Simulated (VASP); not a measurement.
# RbLuS2 (R-3m) in VASP: a series of runs, part 2 of 2

VASP 6.6.1.

## 4. Electric field gradients, PBEsol (zz strain of -2 %)

INCAR

```
  PREC = Accurate
  ENCUT = 520
  EDIFF = 1E-8
  ISMEAR = -1
  SIGMA = 0.01
  LREAL = False
  LASPH = True
  NELM = 80
  ALGO = Normal
  ISIF = 2
  LWAVE = False
  LCHARG = False
  GGA = PS
  LEFG = True
  NBANDS = 31
```

KPOINTS

```
regular mesh
0
Gamma
  9 9 9
```

POSCAR

```
RbLuS2
1.0
    1.9954984008      1.1521015389      7.4604166000
   -1.9954984008      1.1521015389      7.4604166000
    0.0000000000     -2.3042030777      7.4604166000
Rb Lu S
1 1 2
Direct
    0.0000000000      0.0000000000      0.0000000000
    0.5000000000      0.5000000000      0.5000000000
    0.2303000000      0.2303000000      0.2303000000
    0.7697000000      0.7697000000      0.7697000000
```

Potentials or basis: VASP PAW PBE potentials, release 64 (Rb_sv, Lu, S).

Started as:

```bash
$ cat potpaw_PBE.64/Rb_sv/POTCAR potpaw_PBE.64/Lu/POTCAR potpaw_PBE.64/S/POTCAR > POTCAR
$ mpirun -np 1 vasp_std > vasp.out
```

OUTCAR:

```text
PREC = Accurate
   ENCUT = 520
   EDIFF = 1E-8
   ISMEAR = -1
   LREAL = False
   LASPH = True
   NELM = 80
   ISIF = 2
   GGA = PS

 ion  position               nearest neighbor table
   1  0.000  0.000  0.000-   4 3.26   3 3.26   4 3.26   4 3.26   3 3.26   3 3.26   2 4.38   2 4.38
                             2 4.38   2 4.38   2 4.38   2 4.38
   2  0.500  0.500  0.500-   3 2.71   4 2.71   3 2.71   3 2.71   4 2.71   4 2.71   1 4.38   1 4.38
                             1 4.38   1 4.38   1 4.38   1 4.38
   3  0.230  0.230  0.230-   2 2.71   2 2.71   2 2.71   1 3.26   1 3.26   1 3.26
   4  0.770  0.770  0.770-   2 2.71   2 2.71   2 2.71   1 3.26   1 3.26   1 3.26

  LATTYP: Found a trigonal (rhomboedric) cell.
 ALAT       =     7.8081475184
 COS(alpha) =     0.8693718596

  Lattice vectors:

 A1 = (   1.9954984008,   1.1521015389,   7.4604166000)
 A2 = (  -1.9954984008,   1.1521015389,   7.4604166000)
 A3 = (   0.0000000000,  -2.3042030777,   7.4604166000)

Analysis of symmetry for initial positions (statically):
=====================================================================
 Subroutine PRICEL returns:
 Original cell was already a primitive cell.

 Routine SETGRP: Setting up the symmetry group for a
 trigonal (rhombohedral) supercell.

 Subroutine GETGRP returns: Found 12 space group operations
 (whereof 12 operations were pure point group operations)
 out of a pool of 12 trial point group operations.

The static configuration has the point symmetry D_3d.

Analysis of symmetry for dynamics (positions and initial velocities):
=====================================================================
 Subroutine PRICEL returns:
 Original cell was already a primitive cell.

 Routine SETGRP: Setting up the symmetry group for a
 trigonal (rhombohedral) supercell.

 Subroutine GETGRP returns: Found 12 space group operations
 (whereof 12 operations were pure point group operations)
 out of a pool of 12 trial point group operations.

The dynamic configuration has the point symmetry D_3d.

 Subroutine INISYM returns: Found 12 space group operations
 (whereof 12 operations are pure point group operations),
 and found     1 'primitive' translations

----------------------------------------------------------------------------------------

                                     Primitive cell

  volume of cell :     102.9097

  direct lattice vectors                    reciprocal lattice vectors
     1.995498401  1.152101539  7.460416600     0.250563969  0.144663175  0.044680257
    -1.995498401  1.152101539  7.460416600    -0.250563969  0.144663175  0.044680257
     0.000000000 -2.304203078  7.460416600     0.000000000 -0.289326350  0.044680257

  length of vectors
     7.808147518  7.808147518  7.808147518     0.292755977  0.292755977  0.292755977

  position of ions in fractional coordinates (direct lattice)
     0.000000000  0.000000000  0.000000000
     0.500000000  0.500000000  0.500000000
     0.230300000  0.230300000  0.230300000
     0.769700000  0.769700000  0.769700000

  ion indices of the primitive-cell ions
   primitive index   ion index
[... 91 lines left out ...]
   ISMEAR =    -1;   SIGMA  =   0.01  broadening in eV -4-tet -1-fermi 0-gaus
   EFERMI_NEDOS =   21; number of points for ismear=-14 and -15
   IALGO  =     38    algorithm
   IMIX   =      4    mixing-type and parameters
     AMIX     =   0.40;   BMIX     =  1.00
     AMIX_MAG =   1.60;   BMIX_MAG =  1.00
  volume/ion in A,a.u.               =      25.73       173.62
  Fermi-wavevector in a.u.,A,eV,Ry     =   1.251724  2.365416 21.317788  1.566813
  Thomas-Fermi vector in A             =   2.385658
   LORBIT       =      0    0 simple, 1 ext, 2 COOP (PROOUT), +10 PAW based schemes
   GGA     = PS    functional components
   LHFCALC =     F    Hartree Fock is set to
   AEXX    =    0.0000 exact exchange contribution
   IVDW    =     0    specifies the selected vdW correction
   LEPSILON=     F    determine dielectric tensor
   LRPA    =     F    only Hartree local field effects (RPA)
 non-spin polarized calculation
  energy-cutoff  :      520.00
  volume of cell :      102.91
 maximum number of plane-waves:      2799
 NGX is ok and might be reduce to    60
   NGX = 29   NGY = 29   NGZ = 29

 number of electron      45.9999997 magnetization

 Free energy of the ion-electron system (eV)
  ---------------------------------------------------
  ext. energy  EPLUGINS =         0.00000000
  ---------------------------------------------------
  free energy    TOTEN  =       -22.11066570 eV

  energy without entropy =      -22.11066570  energy(sigma->0) =      -22.11066570

 E-fermi :   1.9585     XC(G=0):  -9.5056

 val. band max:        1.7611574382   @ k =   0.0000   0.0000   0.0000
 cond. band min:       3.9666113632   @ k =  -0.4444  -0.4444   0.1111
 fundamental gap:      2.2054539250
 Fermi energy:         1.9585260010

 k-point     1 :       0.0000    0.0000    0.0000
  band No.  band energies     occupation
      1     -53.2072      2.00000
      2     -24.0532      2.00000
      3     -23.9470      2.00000
      4     -23.8269      2.00000
      5     -23.8269      2.00000
      6      -9.9574      2.00000
[... 805 lines left out ...]
     30       8.4366      0.00000
     31       8.9416      0.00000

 [... further k-points ...]

------------------------ aborting loop because EDIFF is reached ----------------------------------------

  FORCE on cell =-STRESS in cart. coord.  units (eV):
  Direction    XX          YY          ZZ          XY          YZ          ZX
  --------------------------------------------------------------------------------------
  -------------------------------------------------------------------------------------
  Total       -0.8879147     -0.8879147      0.1186995      0.0000000      0.0000000      0.0000000
  in kB      -13.8237338    -13.8237338      1.8480045      0.0000000      0.0000000      0.0000000
  external PRESSURE =      -8.5998211 kB  Pullay stress =       0.0000000 kB

 VOLUME and BASIS-vectors are now :
 -----------------------------------------------------------------------------
  energy-cutoff  :      520.00
  volume of cell :      102.91
      direct lattice vectors                 reciprocal lattice vectors
     1.995498401  1.152101539  7.460416600     0.250563969  0.144663175  0.044680257
    -1.995498401  1.152101539  7.460416600    -0.250563969  0.144663175  0.044680257
     0.000000000 -2.304203078  7.460416600     0.000000000 -0.289326350  0.044680257

 POSITION                                       TOTAL-FORCE (eV/Angst)
 -----------------------------------------------------------------------------------
      0.00000      0.00000      0.00000         0.000000     -0.000000      0.000000
      0.00000      0.00000     11.19062         0.000000     -0.000000      0.000000
      0.00000      0.00000      5.15440         0.000000     -0.000000     -0.064762
      0.00000      0.00000     17.22685         0.000000      0.000000      0.064762
 -----------------------------------------------------------------------------------
    total drift:                               -0.000000      0.000000      0.000000

  FREE ENERGIE OF THE ION-ELECTRON SYSTEM (eV)
  ---------------------------------------------------
  free  energy   TOTEN  =       -22.1106657019 eV

  energy  without entropy=      -22.1106657019  energy(sigma->0) =      -22.11066570

 Electric field gradients (V/A^2)
---------------------------------------------------------------------
 ion       V_xx      V_yy      V_zz      V_xy      V_xz      V_yz
---------------------------------------------------------------------
   1      26.610    26.610   -53.220     0.000     0.000    -0.000
   2     -23.303   -23.303    46.605     0.000     0.000    -0.000
   3       3.545     3.545    -7.089     0.000     0.000    -0.000
   4       3.545     3.545    -7.089     0.000    -0.000    -0.000
---------------------------------------------------------------------

 Electric field gradients after diagonalization (V/A^2)
 (convention: |V_zz| > |V_xx| > |V_yy|)
----------------------------------------------------------------------
 ion       V_xx      V_yy      V_zz     asymmetry (V_yy - V_xx)/ V_zz
----------------------------------------------------------------------
   1      26.610    26.610   -53.220       0.000
   2     -23.303   -23.303    46.605       0.000
   3       3.545     3.545    -7.089       0.000
   4       3.545     3.545    -7.089       0.000
----------------------------------------------------------------------

           NMR quadrupolar parameters

 Cq : quadrupolar parameter    Cq=e*Q*V_zz/h
 eta: asymmetry parameters     (V_yy - V_xx)/ V_zz
 Q  : nuclear electric quadrupole moment in mb (millibarn)
----------------------------------------------------------------------
 ion       Cq(MHz)       eta       Q (mb)
----------------------------------------------------------------------
   1      -0.129       0.000       1.000
   2       0.113       0.000       1.000
   3      -0.017       0.000       1.000
   4      -0.017       0.000       1.000
----------------------------------------------------------------------
```

OSZICAR:

```text
N       E                     dE             d eps       ncg     rms          rms(c)
DAV:   1     0.320679934075E+03    0.32068E+03   -0.19346E+04  7724   0.387E+03
DAV:   2     0.177093710772E+02   -0.30297E+03   -0.28496E+03  6666   0.626E+02
DAV:   3    -0.201516733674E+02   -0.37861E+02   -0.37147E+02  6872   0.118E+02
DAV:   4    -0.231126030187E+02   -0.29609E+01   -0.29439E+01  9182   0.308E+01
DAV:   5    -0.231994959234E+02   -0.86893E-01   -0.86801E-01  7314   0.388E+00    0.855E+00
DAV:   6    -0.221375354805E+02    0.10620E+01   -0.17870E+00  9019   0.596E+01    0.567E+00
DAV:   7    -0.221220147202E+02    0.15521E-01   -0.20065E+00  7014   0.631E+00    0.286E+00
DAV:   8    -0.221100376272E+02    0.11977E-01   -0.22982E-01  7257   0.535E+00    0.100E+00
DAV:   9    -0.221099478716E+02    0.89756E-04   -0.20344E-02  7838   0.201E+00    0.336E-01
DAV:  10    -0.221101272270E+02   -0.17936E-03   -0.45537E-03  9078   0.582E-01    0.217E-01
DAV:  11    -0.221106546742E+02   -0.52745E-03   -0.10256E-03  6985   0.276E-01    0.769E-02
DAV:  12    -0.221106568154E+02   -0.21412E-05   -0.21537E-04  7464   0.164E-01    0.228E-02
DAV:  13    -0.221106675907E+02   -0.10775E-04   -0.11521E-04  7268   0.865E-02    0.134E-02
DAV:  14    -0.221106658736E+02    0.17171E-05   -0.24418E-05  7594   0.428E-02    0.793E-03
DAV:  15    -0.221106655765E+02    0.29707E-06   -0.45098E-06  7782   0.171E-02    0.315E-03
DAV:  16    -0.221106655916E+02   -0.15116E-07   -0.10953E-06  7054   0.794E-03    0.272E-03
DAV:  17    -0.221106657045E+02   -0.11283E-06   -0.54772E-08  7288   0.163E-03    0.821E-04
DAV:  18    -0.221106657019E+02    0.25411E-08   -0.37638E-08  6179   0.186E-03
   1 F= -.22110666E+02 E0= -.22110666E+02  d E =-.483507E-11
```

Wall time 14 min (1 thread of Intel Xeon Platinum 8488C (Sapphire Rapids), shared host); peak memory 0.71 GiB.

What came out:

| Property | Result |
| --- | --- |
| Free energy | -22.1107 eV |
| Pressure | -0.9 GPa |
| Largest force | 0.065 eV/Å |
| Band gap on the k mesh | 2.21 eV (least direct gap 2.91 eV) |
| Largest electric field gradient by atom | Rb -53.2; Lu +46.6; S -7.1 V/Å² |

Forces in eV/Å, atoms in the order of the input:
```
Rb   0.000  0.000  0.000
Lu   0.000  0.000  0.000
S    0.000  0.000 -0.065
S    0.000  0.000  0.065
```

Levels at points of the mesh, in eV from the valence-band top:
```csv
k point,band 20,band 21,band 22,band 23,band 24,band 25,band 26,band 27
"(0.00, 0.00, 0.00)",-1.79,-0.18,0.00,0.00,3.28,3.59,3.63,3.63
```

Electric field gradients, principal values (V/Å²):
```
atom    least   middle  greatest (by size)
1 Rb   26.610   26.610             -53.220
2 Lu  -23.303  -23.303              46.605
 3 S    3.545    3.545              -7.089
 4 S    3.545    3.545              -7.089
```

Caveat: the cell differs from its parent crystal (zz strain of -2 %); without QUAD_EFG the Cq values of the log hold for a quadrupole moment of 1 mb, not for the nuclei; the PAW data sets were made with another functional, which shifts forces and pressure a little; spin-orbit coupling is left out, which moves the levels of the heavy elements.

## 5. The runs side by side

```tsv
cell	gap on the mesh (eV)	pressure (GPa)	largest force (eV/Å)
a = 7.927 Å, angles 29.1°, 4 atoms	2.18	-1.4	0.13
a = 8.006 Å, angles 29.1°, 4 atoms	2.25	-2.9	0.27
a = 7.808 Å, angles 29.6°, 4 atoms	2.21	-0.9	0.06
```

Alike in all rows: task electric field gradients; level PBEsol; potentials or basis VASP PAW PBE potentials, release 64 (Rb_sv, Lu, S); no spin polarisation; k mesh 9 × 9 × 9; cutoff (eV) 520; smearing fermi-dirac 0.01 eV.

Caveats: the PAW data sets were made with another functional, which shifts forces and pressure a little; spin-orbit coupling is left out, which moves the levels of the heavy elements.

Absolute energies hang on the potentials; compare differences alone.
